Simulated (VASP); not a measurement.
# TePb (Fm-3m) in VASP: further runs, part 2 of 2

VASP 6.6.1. Earlier steps stand in the parts before.

**3. Relaxation of cell and atoms, PBE+D3(BJ) (relaxed under DFT PBE+D3(BJ), scalar-relativistic, plane waves, PAW)**

File INCAR:

```
PREC = Accurate
ENCUT = 600
EDIFF = 1E-7
ISMEAR = 0
SIGMA = 0.01
LREAL = False
LASPH = True
NELM = 80
ALGO = Normal
ISIF = 3
LWAVE = False
LCHARG = False
GGA = PE
IVDW = 12
IBRION = 2
NSW = 80
EDIFFG = -0.001
```

File KPOINTS:

```
Automatic mesh
0
Gamma
  8 8 8
```

File POSCAR:

```
TePb
1.0
    0.0000000000      3.1903967153      3.1903967153
    3.1903967153      0.0000000000      3.1903967153
    3.1903967153      3.1903967153      0.0000000000
Te Pb
1 1
Direct
    0.5000000000      0.5000000000      0.5000000000
    0.0000000000      0.0000000000      0.0000000000
```

Potentials or basis: VASP PAW PBE potentials, release 64 (Te, Pb_d).

Run with:

```bash
$ cat potpaw_PBE.64/Te/POTCAR potpaw_PBE.64/Pb_d/POTCAR > POTCAR
$ mpirun -np 1 vasp_std > vasp.out
```

OUTCAR:

```text
PREC = Accurate
   ENCUT = 600
   EDIFF = 1E-7
   ISMEAR = 0
   LREAL = False
   LASPH = True
   NELM = 80
   ISIF = 3
   GGA = PE
   IVDW = 12
   IBRION = 2
   NSW = 80
   EDIFFG = -0.001
 IVDW          = 12

 ion  position               nearest neighbor table
   1  0.500  0.500  0.500-   2 3.19   2 3.19   2 3.19   2 3.19   2 3.19   2 3.19
   2  0.000  0.000  0.000-   1 3.19   1 3.19   1 3.19   1 3.19   1 3.19   1 3.19

  LATTYP: Found a face centered cubic cell.
 ALAT       =     6.3807934306

  Lattice vectors:

 A1 = (   0.0000000000,   3.1903967153,   3.1903967153)
 A2 = (   3.1903967153,   0.0000000000,   3.1903967153)
 A3 = (   3.1903967153,   3.1903967153,   0.0000000000)

Analysis of symmetry for initial positions (statically):
=====================================================================
 Subroutine PRICEL returns:
 Original cell was already a primitive cell.

 Routine SETGRP: Setting up the symmetry group for a
 face centered cubic supercell.

 Subroutine GETGRP returns: Found 48 space group operations
 (whereof 48 operations were pure point group operations)
 out of a pool of 48 trial point group operations.

The static configuration has the point symmetry O_h .

Analysis of symmetry for dynamics (positions and initial velocities):
=====================================================================
 Subroutine PRICEL returns:
 Original cell was already a primitive cell.

 Routine SETGRP: Setting up the symmetry group for a
 face centered cubic supercell.

 Subroutine GETGRP returns: Found 48 space group operations
 (whereof 48 operations were pure point group operations)
 out of a pool of 48 trial point group operations.

The dynamic configuration has the point symmetry O_h .

 Subroutine INISYM returns: Found 48 space group operations
 (whereof 48 operations are pure point group operations),
 and found     1 'primitive' translations

----------------------------------------------------------------------------------------

                                     Primitive cell

  volume of cell :      64.9477

  direct lattice vectors                    reciprocal lattice vectors
     0.000000000  3.190396715  3.190396715    -0.156720322  0.156720322  0.156720322
     3.190396715  0.000000000  3.190396715     0.156720322 -0.156720322  0.156720322
     3.190396715  3.190396715  0.000000000     0.156720322  0.156720322 -0.156720322

  length of vectors
     4.511902304  4.511902304  4.511902304     0.271447560  0.271447560  0.271447560

  position of ions in fractional coordinates (direct lattice)
     0.500000000  0.500000000  0.500000000
     0.000000000  0.000000000  0.000000000

  ion indices of the primitive-cell ions
   primitive index   ion index
                 1           1
                 2           2

----------------------------------------------------------------------------------------

 KPOINTS: Automatic mesh

Automatic generation of k-mesh.
 Grid dimensions read from file:
 generate k-points for:    8    8    8

 Generating k-lattice:

  Cartesian coordinates                     Fractional coordinates (reciprocal lattice)
    -0.019590040  0.019590040  0.019590040     0.125000000  0.000000000  0.000000000
     0.019590040 -0.019590040  0.019590040     0.000000000  0.125000000  0.000000000
     0.019590040  0.019590040 -0.019590040     0.000000000  0.000000000  0.125000000

  Length of vectors
     0.033930945  0.033930945  0.033930945

  Shift w.r.t. Gamma in fractional coordinates (k-lattice)
     0.000000000  0.000000000  0.000000000

 Subroutine IBZKPT returns following result:
 ===========================================

 Found     29 irreducible k-points:

 Following reciprocal coordinates:
            Coordinates               Weight
  0.000000  0.000000  0.000000      1.000000
  0.125000  0.000000  0.000000      8.000000
  0.250000  0.000000  0.000000      8.000000
  0.375000  0.000000  0.000000      8.000000
  0.500000  0.000000  0.000000      4.000000
  0.125000  0.125000  0.000000      6.000000
[... 16 lines left out ...]
  0.500000  0.250000  0.125000     48.000000
 -0.375000  0.250000  0.125000     24.000000
 [... further k-points ...]
   k-points           NKPTS =     29   k-points in BZ     NKDIM =     29   number of bands    NBANDS=     14
   number of dos      NEDOS =    301   number of ions     NIONS =      2
   total plane-waves  NPLWV =  46656
   dimension x,y,z NGX =    36 NGY =   36 NGZ =   36
   dimension x,y,z NGXF=    72 NGYF=   72 NGZF=   72
   ions per type =               1   1
   NGX,Y,Z   is equivalent  to a cutoff of  13.26, 13.26, 13.26 a.u.
   NGXF,Y,Z  is equivalent  to a cutoff of  26.53, 26.53, 26.53 a.u.
 SYSTEM =  unknown system
   PREC   = accura    normal or accurate (medium, high low for compatibility)
   ISTART =      0    job   : 0-new  1-cont  2-samecut
   ICHARG =      2    charge: 1-file 2-atom 10-const
   ISPIN  =      1    spin polarized calculation?
   LNONCOLLINEAR =      F non collinear calculations
   LSORBIT =      F    spin-orbit coupling
   LASPH  =      T    aspherical Exc in radial PAW
   ENCUT  =  600.0 eV  44.10 Ry    6.64 a.u.   9.01  9.01  9.01*2*pi/ulx,y,z
   NELM   =     80;   NELMIN=  2; NELMDL= -5     # of ELM steps
   EDIFF  = 0.1E-06   stopping-criterion for ELM
   LREAL  =      F    real-space projection
   EDIFFG = -.1E-02   stopping-criterion for IOM
   NSW    =     80    number of steps for IOM
   IBRION =      2    ionic relax: 0-MD 1-quasi-New 2-CG
   NFREE  =      1    steps in history (QN), initial steepest desc. (CG)
   ISIF   =      3    stress and relaxation
   ISYM   =      2    0-nonsym 1-usesym 2-fastsym
   POTIM  = 0.5000    time-step for ionic-motion
   TEBEG  =    0.0;   TEEND  =   0.0 temperature during run
   PSTRESS=    0.0 pullay stress
   NELECT =      20.0000    total number of electrons
   NUPDOWN=      -1.0000    fix difference up-down
   EMIN   =  10.00;   EMAX   =-10.00  energy-range for DOS
   EFERMI =   0.00;   METHOD = LEGACY
   ISMEAR =     0;   SIGMA  =   0.01  broadening in eV -4-tet -1-fermi 0-gaus
   EFERMI_NEDOS =   21; number of points for ismear=-14 and -15
   IALGO  =     38    algorithm
   IMIX   =      4    mixing-type and parameters
     AMIX     =   0.40;   BMIX     =  1.00
     AMIX_MAG =   1.60;   BMIX_MAG =  1.00
  volume/ion in A,a.u.               =      32.47       219.14
  Fermi-wavevector in a.u.,A,eV,Ry     =   1.105512  2.089115 16.628454  1.222157
  Thomas-Fermi vector in A             =   2.242000
   LORBIT       =      0    0 simple, 1 ext, 2 COOP (PROOUT), +10 PAW based schemes
   GGA     = PE    functional components
   LHFCALC =     F    Hartree Fock is set to
   AEXX    =    0.0000 exact exchange contribution
   IVDW    =    12    specifies the selected vdW correction
   LEPSILON=     F    determine dielectric tensor
   LRPA    =     F    only Hartree local field effects (RPA)
 conjugate gradient relaxation of ions
 non-spin polarized calculation
 Gauss-broadening in eV      SIGMA  =   0.01
  energy-cutoff  :      600.00
  volume of cell :       64.95
 maximum number of plane-waves:      2200
   NGX = 17   NGY = 17   NGZ = 17

--------------------------------------- Ionic step        1  -------------------------------------------

 number of electron      19.9999999 magnetization

 Free energy of the ion-electron system (eV)
  ---------------------------------------------------
  ext. energy  EPLUGINS =         0.00000000
  ---------------------------------------------------
  free energy    TOTEN  =        -7.45289410 eV

  energy without entropy =       -7.45289410  energy(sigma->0) =       -7.45289410

------------------------ aborting loop because EDIFF is reached ----------------------------------------

 Edisp (eV)   -0.83695

 E8    (eV) :    -0.4055
[... 191 lines left out ...]
--------------------------------------- Ionic step        6  -------------------------------------------

 number of electron      20.0000003 magnetization

 Free energy of the ion-electron system (eV)
  ---------------------------------------------------
  ext. energy  EPLUGINS =         0.00000000
  ---------------------------------------------------
  free energy    TOTEN  =        -7.50366963 eV

  energy without entropy =       -7.50366963  energy(sigma->0) =       -7.50366963

 E-fermi :   5.6585     XC(G=0):  -9.2864

 val. band max:        5.5856140643   @ k =   0.5000   0.0000   0.0000
 cond. band min:       6.3272856386   @ k =   0.5000   0.0000   0.0000
 fundamental gap:      0.7416715742
 Fermi energy:         5.6584913021

 k-point     1 :       0.0000    0.0000    0.0000
  band No.  band energies     occupation
      1     -11.1318      2.00000
      2     -11.1318      2.00000
      3     -11.1228      2.00000
      4     -11.1228      2.00000
      5     -11.1228      2.00000
      6      -6.4079      2.00000
      7      -0.0174      2.00000
      8       4.2503      2.00000
      9       4.2503      2.00000
     10       4.2503      2.00000
     11       9.6598      0.00000
     12       9.6598      0.00000
     13       9.6598      0.00000
     14      11.3884      0.00000
[... 377 lines left out ...]
      1     -11.1602      2.00000
      2     -11.1395      2.00000
      3     -11.1167      2.00000
      4     -11.1111      2.00000
      5     -11.1032      2.00000
      6      -4.7909      2.00000
      7      -2.7247      2.00000
      8       2.8298      2.00000
      9       3.0373      2.00000
     10       5.1280      2.00000
     11       6.9254      0.00000
     12       9.1503      0.00000
     13       9.6023      0.00000
     14      12.4148      0.00000

 [... further k-points ...]

------------------------ aborting loop because EDIFF is reached ----------------------------------------

 Edisp (eV)   -0.80212

 E8    (eV) :    -0.3886
[... 25 lines left out ...]
  FREE ENERGIE OF THE ION-ELECTRON SYSTEM (eV)
  ---------------------------------------------------
  free  energy   TOTEN  =        -8.3057876918 eV

  energy  without entropy=       -8.3057876918  energy(sigma->0) =       -8.30578769

 reached required accuracy - stopping structural energy minimisation
```

CONTCAR:

```text
TePb
   1.00000000000000
    -0.0000000000000000    3.2342959421374431    3.2342959421374431
     3.2342959421374431    0.0000000000000000    3.2342959421374431
     3.2342959421374431    3.2342959421374431    0.0000000000000000
  Te              Pb
     1     1
Direct
     0.5000000000000000    0.5000000000000000    0.5000000000000000
     0.0000000000000000    0.0000000000000000    0.0000000000000000

  0.00000000E+00  0.00000000E+00  0.00000000E+00
  0.00000000E+00  0.00000000E+00  0.00000000E+00
```

Wall time 73 s (1 thread of Intel Xeon 6975P-C (Granite Rapids), shared host); peak memory 0.24 GiB.

What came out:

| Item | Value |
| --- | --- |
| Free energy | -8.3058 eV |
| Relaxed volume | 33.83 Å³/atom |
| Relaxed cell | a = 4.574 Å, b = 4.574 Å, c = 4.574 Å, α = 60.00°, β = 60.00°, γ = 60.00° |
| Space group after relaxing (to 0.05 Å) | Fm-3m (No. 225) |
| Energy gained by relaxing | 8.0 meV/atom |
| Ionic steps | 6 |
| Pressure after relaxing | 0.0 GPa |
| Band gap on the k mesh | 0.74 eV, direct |
| Dispersion energy per atom | -0.401 eV |

The path:
| step | energy change (eV) | largest force (eV/Å) | pressure (GPa) | volume (Å³) |
| --- | --- | --- | --- | --- |
| 1 | 0.0000 | 0.0000 | 1.96 | 64.95 |
| 2 | -0.0137 | 0.0000 | -0.65 | 68.76 |
| 3 | -0.0159 | 0.0000 | 0.01 | 67.66 |
| 4 | -0.0159 | 0.0000 | -0.03 | 67.72 |
| 5 | -0.0159 | 0.0000 | 0.01 | 67.65 |
| 6 | -0.0159 | 0.0000 | 0.00 | 67.67 |

Final structure:
```
Te Pb
1.0
     0.00000    3.23430    3.23430
     3.23430    0.00000    3.23430
     3.23430    3.23430    0.00000
Te Pb
1 1
Direct
  0.50000 0.50000 0.50000
  0.00000 0.00000 0.00000
```

Levels at points of the mesh, in eV from the valence-band top:
| k point | band 8 | band 9 | band 10 | band 11 | band 12 | band 13 |
| --- | --- | --- | --- | --- | --- | --- |
| (0.00, 0.00, 0.00) | -1.34 | -1.34 | -1.34 | 4.07 | 4.07 | 4.07 |
| (0.50, 0.00, 0.00) | -0.88 | -0.88 | 0.00 | 0.74 | 1.28 | 1.28 |
| (0.50, 0.50, 0.00) | -4.47 | -2.78 | -2.78 | 3.30 | 5.46 | 5.46 |

Caveat: spin-orbit coupling is left out, which as a rule narrows the gap of such compounds by several tenths of an eV. Zero-point motion and thermal expansion aren't in these numbers.
